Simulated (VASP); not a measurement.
# TlBiPbS3 (P1) in VASP: notebook

TlBiPbS3 is run at these levels: PBEsol; tasks: single point.

Program: VASP 6.6.1. These are calculated values, not measurements. Logs are shortened: lines on timing, memory, paths and dates and some standing lists are left out, and cuts for length are marked.

## 1. The cell of the first run

The typed cell holds 24 atoms: a = 13.589 Å, b = 7.416 Å, c = 15.481 Å, α = 80.43°, β = 28.62°, γ = 90.00°.

## 2. Single point, PBEsol

The input, INCAR:

```
SYSTEM = TlBiPbS3
PREC = Accurate
ENCUT = 520
EDIFF = 1E-6
ISMEAR = -1
SIGMA = 0.05
LREAL = Auto
LASPH = .True.
NELM = 100
ALGO = Normal
ISIF = 2
LWAVE = .False.
LCHARG = .True.
GGA = PS
LELF = .True.
LVHAR = .True.
NBANDS = 138
```

The input, KPOINTS:

```
regular mesh
0
Gamma
  2 1 1
  0 0 0
```

The input, POSCAR:

```
TlBiPbS3
1.0
    0.0000000000      0.0000000000    -13.5893050000
   -4.2374210000      6.0857420000      0.0000000000
    4.2374210000      6.0857420000    -13.5893050000
Tl Bi Pb S
4 4 4 12
Direct
    0.4609697746      0.4616045236      0.0527945423
    0.5226017960      0.5498365788      0.4804075558
    0.0124291605     -0.0249328092      0.0019939465
    0.0254735430     -0.0536218404      0.4889015483
    0.8453096216      0.5298631788     -0.0000346057
    0.8595375008      0.4944074800      0.4771092224
    0.3729520142      0.0431231894     -0.0303885056
    0.3975696353      0.0142953143      0.4379256310
    0.2281287781      0.5130853802     -0.0412612378
    0.1517675546      0.5183749002      0.5146462171
    0.6876655327     -0.0269085150     -0.0197579392
    0.6210996515     -0.0447717035      0.5338821522
    0.2863774008      0.7306090126      0.2231777236
    0.9680105096      0.7529390938      0.2099673192
    0.0281018972      0.2103571090      0.2647534034
    0.2431920346      0.7558809068      0.7454972324
    0.8867279166      0.7434066674      0.7861685266
    0.0405527618      0.2963429263      0.7741099454
    0.7123773365      0.2364505715      0.2732654171
    0.4283935252      0.2667732457      0.2703839325
    0.5515752631      0.8061285355      0.2407610632
    0.7857614671      0.2443193105      0.7009885912
    0.4522151313      0.2135522449      0.7333495462
    0.5956712343      0.6894140427      0.6834670292
```

Potentials or basis: VASP PAW PBE potentials, release 64 (Tl_d, Bi_d, Pb_d, S).

Run with:

```bash
$ cat potpaw_PBE.64/Tl_d/POTCAR potpaw_PBE.64/Bi_d/POTCAR potpaw_PBE.64/Pb_d/POTCAR potpaw_PBE.64/S/POTCAR > POTCAR
$ mpirun -np 1 vasp_std > vasp.out
```

OUTCAR:

```text
SYSTEM = TlBiPbS3
   PREC = Accurate
   ENCUT = 520
   EDIFF = 1E-6
   ISMEAR = -1
   LREAL = Auto
   LASPH = .True.
   NELM = 100
   ISIF = 2
   GGA = PS

 ion  position               nearest neighbor table
   1  0.461  0.462  0.053-  13 2.71  20 3.07  17 3.18   4 4.06
   2  0.523  0.550  0.480-  16 2.88  14 3.14  19 3.21  18 3.46  12 3.78   3 3.85
   3  0.012  0.975  0.002-  14 2.88  16 2.92  23 3.17  19 3.27   2 3.85  12 4.01   5 4.03
   4  0.025  0.946  0.489-  13 2.94  17 3.08  22 3.15  20 3.45  10 3.74   1 4.06
   5  0.845  0.530  1.000-  16 2.82  18 2.83  17 2.96  20 3.01  19 3.07  21 3.23   3 4.03
   6  0.860  0.494  0.477-  24 2.57  22 2.87  23 3.07  15 3.09  14 3.10  13 3.14
   7  0.373  0.043  0.970-  23 2.77  22 2.82  15 2.94  14 3.19  13 3.32
   8  0.398  0.014  0.438-  21 2.54  20 2.62  19 2.64  16 3.19
   9  0.228  0.513  0.959-  24 2.37  15 2.95  14 2.99  23 3.21  16 3.32  12 3.70
  10  0.152  0.518  0.515-  18 2.88  21 2.93  17 3.03  20 3.05  13 3.05  22 3.17   4 3.74
  11  0.688  0.973  0.980-  21 2.54  17 2.58  13 2.98  18 3.09  22 3.39
  12  0.621  0.955  0.534-  24 2.54  23 2.83  16 2.85  15 2.91  19 3.25  14 3.26   9 3.70   2 3.78
                             3 4.01
  13  0.286  0.731  0.223-   1 2.71   4 2.94  11 2.98  10 3.05   6 3.14   7 3.32
  14  0.968  0.753  0.210-   3 2.88   9 2.99   6 3.10   2 3.14   7 3.19  12 3.26
  15  0.028  0.210  0.265-  12 2.91   7 2.94   9 2.95   6 3.09
  16  0.243  0.756  0.745-   5 2.82  12 2.85   2 2.88   3 2.92   8 3.19   9 3.32
  17  0.887  0.743  0.786-  11 2.58   5 2.96  10 3.03   4 3.08   1 3.18
  18  0.041  0.296  0.774-   5 2.83  10 2.88  11 3.09   2 3.46
  19  0.712  0.236  0.273-   8 2.64   5 3.07   2 3.21  12 3.25   3 3.27
  20  0.428  0.267  0.270-   8 2.62   5 3.01  10 3.05   1 3.07   4 3.45
  21  0.552  0.806  0.241-   8 2.54  11 2.54  10 2.93   5 3.23
  22  0.786  0.244  0.701-   7 2.82   6 2.87   4 3.15  10 3.17  11 3.39
  23  0.452  0.214  0.733-   7 2.77  12 2.83   6 3.07   3 3.17   9 3.21
  24  0.596  0.689  0.683-   9 2.37  12 2.54   6 2.57

  LATTYP: Found a base centered orthorhombic cell.
 ALAT       =     8.4748420000
 B/A-ratio  =     1.4361900788
 C/A-ratio  =     1.6034877110

  Lattice vectors:

 A1 = (  -4.2374210000,  -6.0857420000,   0.0000000000)
 A2 = (  -4.2374210000,   6.0857420000,   0.0000000000)
 A3 = (   0.0000000000,   0.0000000000, -13.5893050000)

Analysis of symmetry for initial positions (statically):
=====================================================================
 Subroutine PRICEL returns:
 Original cell was already a primitive cell.

 Routine SETGRP: Setting up the symmetry group for a
 base centered orthorhombic supercell.

 Subroutine GETGRP returns: Found  1 space group operations
 (whereof  1 operations were pure point group operations)
 out of a pool of  8 trial point group operations.

The static configuration has the point symmetry C_1 .
[... 173 lines left out ...]
   IALGO  =     38    algorithm
   IMIX   =      4    mixing-type and parameters
     AMIX     =   0.40;   BMIX     =  1.00
     AMIX_MAG =   1.60;   BMIX_MAG =  1.00
  volume/ion in A,a.u.               =      29.20       197.07
  Fermi-wavevector in a.u.,A,eV,Ry     =   1.145331  2.164362 17.847901  1.311784
  Thomas-Fermi vector in A             =   2.282020
   LORBIT       =      0    0 simple, 1 ext, 2 COOP (PROOUT), +10 PAW based schemes
   GGA     = PS    functional components
   LHFCALC =     F    Hartree Fock is set to
   AEXX    =    0.0000 exact exchange contribution
   IVDW    =     0    specifies the selected vdW correction
   LEPSILON=     F    determine dielectric tensor
   LRPA    =     F    only Hartree local field effects (RPA)
 non-spin polarized calculation
  energy-cutoff  :      520.00
  volume of cell :      700.88
 maximum number of plane-waves:     18876
 NGX is ok and might be reduce to   108
   NGX = 51   NGY = 27   NGZ = 57

 number of electron     239.9999996 magnetization

 Free energy of the ion-electron system (eV)
  ---------------------------------------------------
  ext. energy  EPLUGINS =         0.00000000
  ---------------------------------------------------
  free energy    TOTEN  =      -101.46781284 eV

  energy without entropy =     -101.45763302  energy(sigma->0) =     -101.46272293

 E-fermi :   4.4432     XC(G=0):  -9.2848

 val. band max:        4.2383137230   @ k =   0.0000   0.0000   0.0000
 cond. band min:       4.6476549368   @ k =   0.0000   0.0000   0.0000
 fundamental gap:      0.4093412138
 Fermi energy:         4.4432171099

 k-point     1 :       0.0000    0.0000    0.0000
  band No.  band energies     occupation
      1     -19.1219      2.00000
      2     -19.1159      2.00000
      3     -19.0946      2.00000
      4     -19.0871      2.00000
      5     -19.0746      2.00000
      6     -19.0689      2.00000
[... 124 lines left out ...]
    131       6.6104      0.00000
    132       6.6694      0.00000

 k-point     2 :       0.5000    0.0000    0.0000
  band No.  band energies     occupation
      1     -19.1214      2.00000
      2     -19.1158      2.00000
      3     -19.0946      2.00000
      4     -19.0868      2.00000
      5     -19.0729      2.00000
      6     -19.0686      2.00000
[... 124 lines left out ...]
    131       6.7622      0.00000
    132       6.9816      0.00000
 [bands above 132 left out]

------------------------ aborting loop because EDIFF is reached ----------------------------------------

  FORCE on cell =-STRESS in cart. coord.  units (eV):
  Direction    XX          YY          ZZ          XY          YZ          ZX
  --------------------------------------------------------------------------------------
  -------------------------------------------------------------------------------------
  Total       -4.2341908     -6.8334898     -7.1215255      3.2938874      1.5842464     -0.9888444
  in kB       -9.6791811    -15.6210685    -16.2795061      7.5296874      3.6215202     -2.2604564
  external PRESSURE =     -13.8599186 kB  Pullay stress =       0.0000000 kB

 VOLUME and BASIS-vectors are now :
 -----------------------------------------------------------------------------
  energy-cutoff  :      520.00
  volume of cell :      700.88
      direct lattice vectors                 reciprocal lattice vectors
     0.000000000  0.000000000-13.589305000    -0.117996300 -0.082159250 -0.073587281
    -4.237421000  6.085742000  0.000000000    -0.117996300  0.082159250  0.000000000
     4.237421000  6.085742000-13.589305000     0.117996300  0.082159250  0.000000000

 POSITION                                       TOTAL-FORCE (eV/Angst)
 -----------------------------------------------------------------------------------
     -1.73230      3.13050     -6.98170         0.268053     -0.639035     -0.128062
     -0.29420      6.26980    -13.63020        -0.051754     -0.413720      0.100593
     -4.12332      5.94614     -0.19600        -0.475025      0.329739     -0.044130
     -1.93852      8.73474     -6.99000         0.121981      0.476861      0.073380
      1.99202      9.31014    -25.07600         0.111541     -1.362107      0.322508
     -0.07330      5.91240    -18.16410         0.036735     -1.085513     -0.131993
[... 16 lines left out ...]
      2.20260      5.76260    -16.11100         0.100641      0.147364     -0.750105
     -0.02520      8.35500    -17.38260        -1.280133     -0.269701     -3.185460
 -----------------------------------------------------------------------------------
    total drift:                               -0.000690      0.012535      0.011834

  FREE ENERGIE OF THE ION-ELECTRON SYSTEM (eV)
  ---------------------------------------------------
  free  energy   TOTEN  =      -101.4678128407 eV

  energy  without entropy=     -101.4576330245  energy(sigma->0) =     -101.46272293
```

It took 19 min on 1 thread of Intel Xeon Platinum 8488C (Sapphire Rapids), shared host; peak memory 1.4 GiB.

Results:

```yaml
Free_energy: -101.4678 eV
Pressure: -1.4 GPa
Largest_force: 3.862 eV/Å
Band_gap_on_the_k_mesh: 0.41 eV
```

Forces on the atoms (eV/Å):
```
Tl   0.268 -0.639 -0.128
Tl  -0.052 -0.414  0.101
Tl  -0.475  0.330 -0.044
Tl   0.122  0.477  0.073
Bi   0.112 -1.362  0.323
Bi   0.037 -1.086 -0.132
Bi   0.224  0.982  0.455
Bi  -0.088  1.193 -0.242
Pb   2.997  1.007  2.218
Pb   0.522 -0.280 -0.270
Pb  -1.315  0.774  1.012
Pb  -2.025  0.197  0.915
S   -0.397  0.414  0.943
S    0.246 -0.317 -0.815
S   -0.598 -0.745 -0.763
S    0.808 -0.070  0.581
S    0.258 -0.840 -0.615
S   -0.192  0.703 -0.179
S    0.006 -0.195  0.527
S   -0.145  0.423  0.177
S    1.092 -0.615 -1.161
S   -0.224  0.186  0.959
S    0.101  0.147 -0.750
S   -1.280 -0.270 -3.185
```

Levels at points of the mesh, in eV from the valence-band top:
| k point | band 117 | band 118 | band 119 | band 120 | band 121 | band 122 | band 123 | band 124 |
| --- | --- | --- | --- | --- | --- | --- | --- | --- |
| (0.00, 0.00, 0.00) | -0.50 | -0.44 | -0.09 | 0.00 | 0.41 | 0.50 | 1.16 | 1.30 |
| (0.50, 0.00, 0.00) | -0.63 | -0.56 | -0.45 | -0.39 | 0.97 | 1.23 | 1.53 | 1.56 |

Caveat: the k points lie up to 0.89 Å⁻¹ apart, too coarse for converged energies, forces and pressures; the PAW data sets were made with another functional, which shifts forces and pressure a little; spin-orbit coupling is left out, which moves the levels of the heavy elements.

## 3. Single point, PBEsol

INCAR: that of step 2 with these lines changed.

```diff
@@ -12,6 +12,4 @@
 LWAVE = .False.
-LCHARG = .True.
+LCHARG = .False.
 GGA = PS
-LELF = .True.
-LVHAR = .True.
 NBANDS = 138
```

KPOINTS is that of step 2.

The input, POSCAR:

```
TlBiPbS3
1.0
    0.0000000000      0.0000000000    -13.5893050000
   -4.2374210000      6.0857420000      0.0000000000
    4.2374210000      6.0857420000    -13.5893050000
Tl Bi Pb S
4 4 4 12
Direct
    0.4613126191      0.4323521565      0.0492653685
    0.4662799618      0.5255317705      0.5325643499
   -0.0035175557     -0.0174598977      0.0342696803
    0.0165805833     -0.0815405834      0.4834964993
    0.8504811359      0.5290843077     -0.0107251660
    0.8368979192      0.4946120206      0.5002050452
    0.3632077888      0.0298839107     -0.0162290433
    0.4658112101      0.0555053320      0.3799715581
    0.2061221851      0.5059362928     -0.0218375584
    0.1380788213      0.4892448189      0.5226613711
    0.7231692657     -0.0186952394     -0.0455039988
    0.6312187938     -0.0432062502      0.5271406660
    0.3014299074      0.8088002370      0.1871013310
    0.8911363088      0.7159010970      0.3112209861
    0.0588108939      0.1924729617      0.2218068419
    0.1998261029      0.7256873603      0.7816884043
    0.9251974811      0.7311452697      0.7870755159
    0.0887161877      0.2762694147      0.7282424427
    0.7428921945      0.2385764604      0.2664235872
    0.3568827080      0.2347541850      0.3181775692
    0.5570722401      0.7353187614      0.2638527447
    0.7272762223      0.1771430143      0.7614606925
    0.5034573879      0.2976162889      0.6895763986
    0.5977906001      0.6356226307      0.7564508420
```

Potentials or basis: VASP PAW PBE potentials, release 64 (Tl_d, Bi_d, Pb_d, S).

Run with:

```bash
$ cat potpaw_PBE.64/Tl_d/POTCAR potpaw_PBE.64/Bi_d/POTCAR potpaw_PBE.64/Pb_d/POTCAR potpaw_PBE.64/S/POTCAR > POTCAR
$ mpirun -np 1 vasp_std > vasp.out
```

Run time: 16 min. Hardware: 1 thread of Intel Xeon Platinum 8488C (Sapphire Rapids), shared host; peak memory 1.4 GiB.

It converged, with:

```
Free energy            : -101.6223 eV
Pressure               : -0.8 GPa
Largest force          : 1.602 eV/Å
Band gap on the k mesh : 0.31 eV
```

Forces in eV/Å, atoms in the order of the input:
```
Tl   0.034 -0.010  0.106
Tl  -0.139 -0.796  0.130
Tl  -0.173 -0.302 -0.208
Tl   0.321  1.293 -0.258
Bi   0.365 -0.308 -0.681
Bi   0.018 -0.880 -0.648
Bi   0.583 -0.517  0.620
Bi   1.394  0.571  0.280
Pb   0.197 -0.149  0.146
Pb   0.116 -0.216 -0.651
Pb  -0.012  0.631  0.076
Pb  -0.696 -0.105 -0.031
S    0.109 -0.825  0.072
S   -0.961 -0.144  0.699
S   -0.070  0.541 -0.467
S    0.117  0.503 -0.255
S   -0.685 -0.679  1.279
S    0.055  0.414  0.194
S    0.294 -0.130 -0.068
S   -0.280 -0.164 -0.457
S   -0.526 -0.012  0.171
S   -1.016  0.244 -0.488
S    1.179  0.115  0.376
S   -0.223  0.927  0.062
```

Stress tensor (GPa, compression positive):
```
 0.16  0.75 -0.43
 0.75 -1.38 -0.73
-0.43 -0.73 -1.11
```

Levels at points of the mesh, in eV from the valence-band top:
| k point | band 117 | band 118 | band 119 | band 120 | band 121 | band 122 | band 123 | band 124 |
| --- | --- | --- | --- | --- | --- | --- | --- | --- |
| (0.00, 0.00, 0.00) | -0.74 | -0.56 | -0.17 | 0.00 | 0.31 | 0.62 | 1.11 | 1.36 |
| (0.50, 0.00, 0.00) | -0.65 | -0.58 | -0.51 | -0.41 | 0.83 | 1.20 | 1.38 | 1.46 |

Caveat: the k points lie up to 0.89 Å⁻¹ apart, too coarse for converged energies, forces and pressures; the PAW data sets were made with another functional, which shifts forces and pressure a little; spin-orbit coupling is left out, which moves the levels of the heavy elements.

## 4. Single point, PBEsol

The input, INCAR:

```
SYSTEM = TlBiPbS3
ALGO = Normal
EDIFF = 1E-6
ENCUT = 520
GGA = PS
ISIF = 2
ISMEAR = -1
LASPH = .TRUE.
LCHARG = .FALSE.
LREAL = Auto
LWAVE = .FALSE.
NBANDS = 138
NELM = 100
PREC = Accurate
SIGMA = 0.05
```

The input, KPOINTS:

```
k-points
0
G
  2 1 1
  0 0 0
```

The input, POSCAR:

```
TlBiPbS3
1.0
    0.0000000000      0.0000000000    -13.5893050000
   -4.2374210000      6.0857420000      0.0000000000
    4.2374210000      6.0857420000    -13.5893050000
Tl Bi Pb S
4 4 4 12
Direct
    0.4471964106      0.4485969770      0.0382294445
    0.5380311971      0.5495744040      0.4750007423
    0.0023719003     -0.0498797605      0.0393962402
   -0.0421481180     -0.0545814549      0.5275886905
    0.8646518861      0.5077322762     -0.0351687006
    0.8309079217      0.4946669662      0.5047674495
    0.3416963461      0.0482172539     -0.0023559604
    0.3952603452      0.0302896045      0.4312646316
    0.2172541021      0.5400085249     -0.0389521212
    0.1676940820      0.4754746626      0.5094339977
    0.6840294166     -0.0448006208     -0.0114784656
    0.6819666499      0.0146031294      0.4916621707
    0.3079416372      0.8480668432      0.1771162815
    0.9545230698      0.7608931782      0.2529191063
    0.0611491322      0.2470188442      0.2501103473
    0.2167361591      0.6913306686      0.7929254830
    0.9155205526      0.6806561940      0.7790179098
    0.1585004328      0.3244328448      0.6855015231
    0.6734499577      0.2167993865      0.3172850357
    0.4752609949      0.2350742940      0.2119706185
    0.5395845961      0.7084269136      0.2480053506
    0.7309544482      0.2405791023      0.7661346230
    0.4463874158      0.3191523305      0.7483756718
    0.5512109151      0.8161201560      0.7552576644
```

Run with:

```bash
$ cat potpaw_PBE.64/Tl_d/POTCAR potpaw_PBE.64/Bi_d/POTCAR potpaw_PBE.64/Pb_d/POTCAR potpaw_PBE.64/S/POTCAR > POTCAR
$ mpirun -np 1 vasp_std > vasp.out
```

It took 16 min on 1 thread of Intel Xeon Platinum 8488C (Sapphire Rapids), shared host; peak memory 1.3 GiB.

It converged, with:

- Free energy: -102.1829 eV
- Pressure: -1.0 GPa
- Largest force: 2.224 eV/Å
- Band gap on the k mesh: 0.53 eV

Forces on the atoms (eV/Å):
```
Tl  -0.056  0.203 -0.356
Tl  -0.161 -0.108  0.109
Tl  -0.446 -0.093  0.317
Tl   0.034  0.179 -0.062
Bi   1.200 -0.398 -1.795
Bi   0.208 -0.522 -0.080
Bi   0.367 -0.668 -0.021
Bi  -0.048  0.238 -0.560
Pb   0.545  0.701  0.132
Pb   0.614  0.011  0.504
Pb  -0.491  0.261  0.579
Pb  -0.074 -0.393  0.528
S    0.809 -0.151 -0.691
S    0.039  0.496 -0.228
S    0.036  0.830 -0.504
S   -0.242  0.320  0.797
S   -1.581  0.102  1.561
S    0.770  0.076  0.296
S    0.087 -0.481  0.783
S    0.355 -0.048 -0.341
S   -0.870  0.334 -1.048
S   -0.920 -0.118  0.912
S   -0.545 -0.950 -0.086
S    0.371  0.183 -0.745
```

Stress tensor (GPa, compression positive):
```
 0.94  0.74 -1.06
 0.74 -4.13  0.22
-1.06  0.22  0.22
```

Levels at points of the mesh, in eV from the valence-band top:
```csv
k point,band 118,band 119,band 120,band 121,band 122,band 123
"(0.00, 0.00, 0.00)",-0.28,-0.09,0.00,0.53,1.01,1.34
"(0.50, 0.00, 0.00)",-0.36,-0.29,0.00,1.19,1.29,1.84
```

Caveat: the k points lie up to 0.89 Å⁻¹ apart, too coarse for converged energies, forces and pressures; the PAW data sets were made with another functional, which shifts forces and pressure a little; spin-orbit coupling is left out, which moves the levels of the heavy elements.

## 5. Overview

| cell | gap on the mesh (eV) | pressure (GPa) | largest force (eV/Å) |
| --- | --- | --- | --- |
| as given, atomic positions A | 0.41 | -1.4 | 3.86 |
| as given, atomic positions B | 0.31 | -0.8 | 1.60 |
| as given, atomic positions C | 0.53 | -1.0 | 2.22 |

Alike in all rows: task single point; level PBEsol; potentials or basis VASP PAW PBE potentials, release 64 (Tl_d, Bi_d, Pb_d, S); no spin polarisation; k mesh 2 × 1 × 1; cutoff (eV) 520; smearing fermi-dirac 0.05 eV.

Caveats: all runs use coarse meshes; the PAW data sets were made with another functional, which shifts forces and pressure a little; spin-orbit coupling is left out, which moves the levels of the heavy elements.

Absolute energies hang on the potentials; compare differences alone.
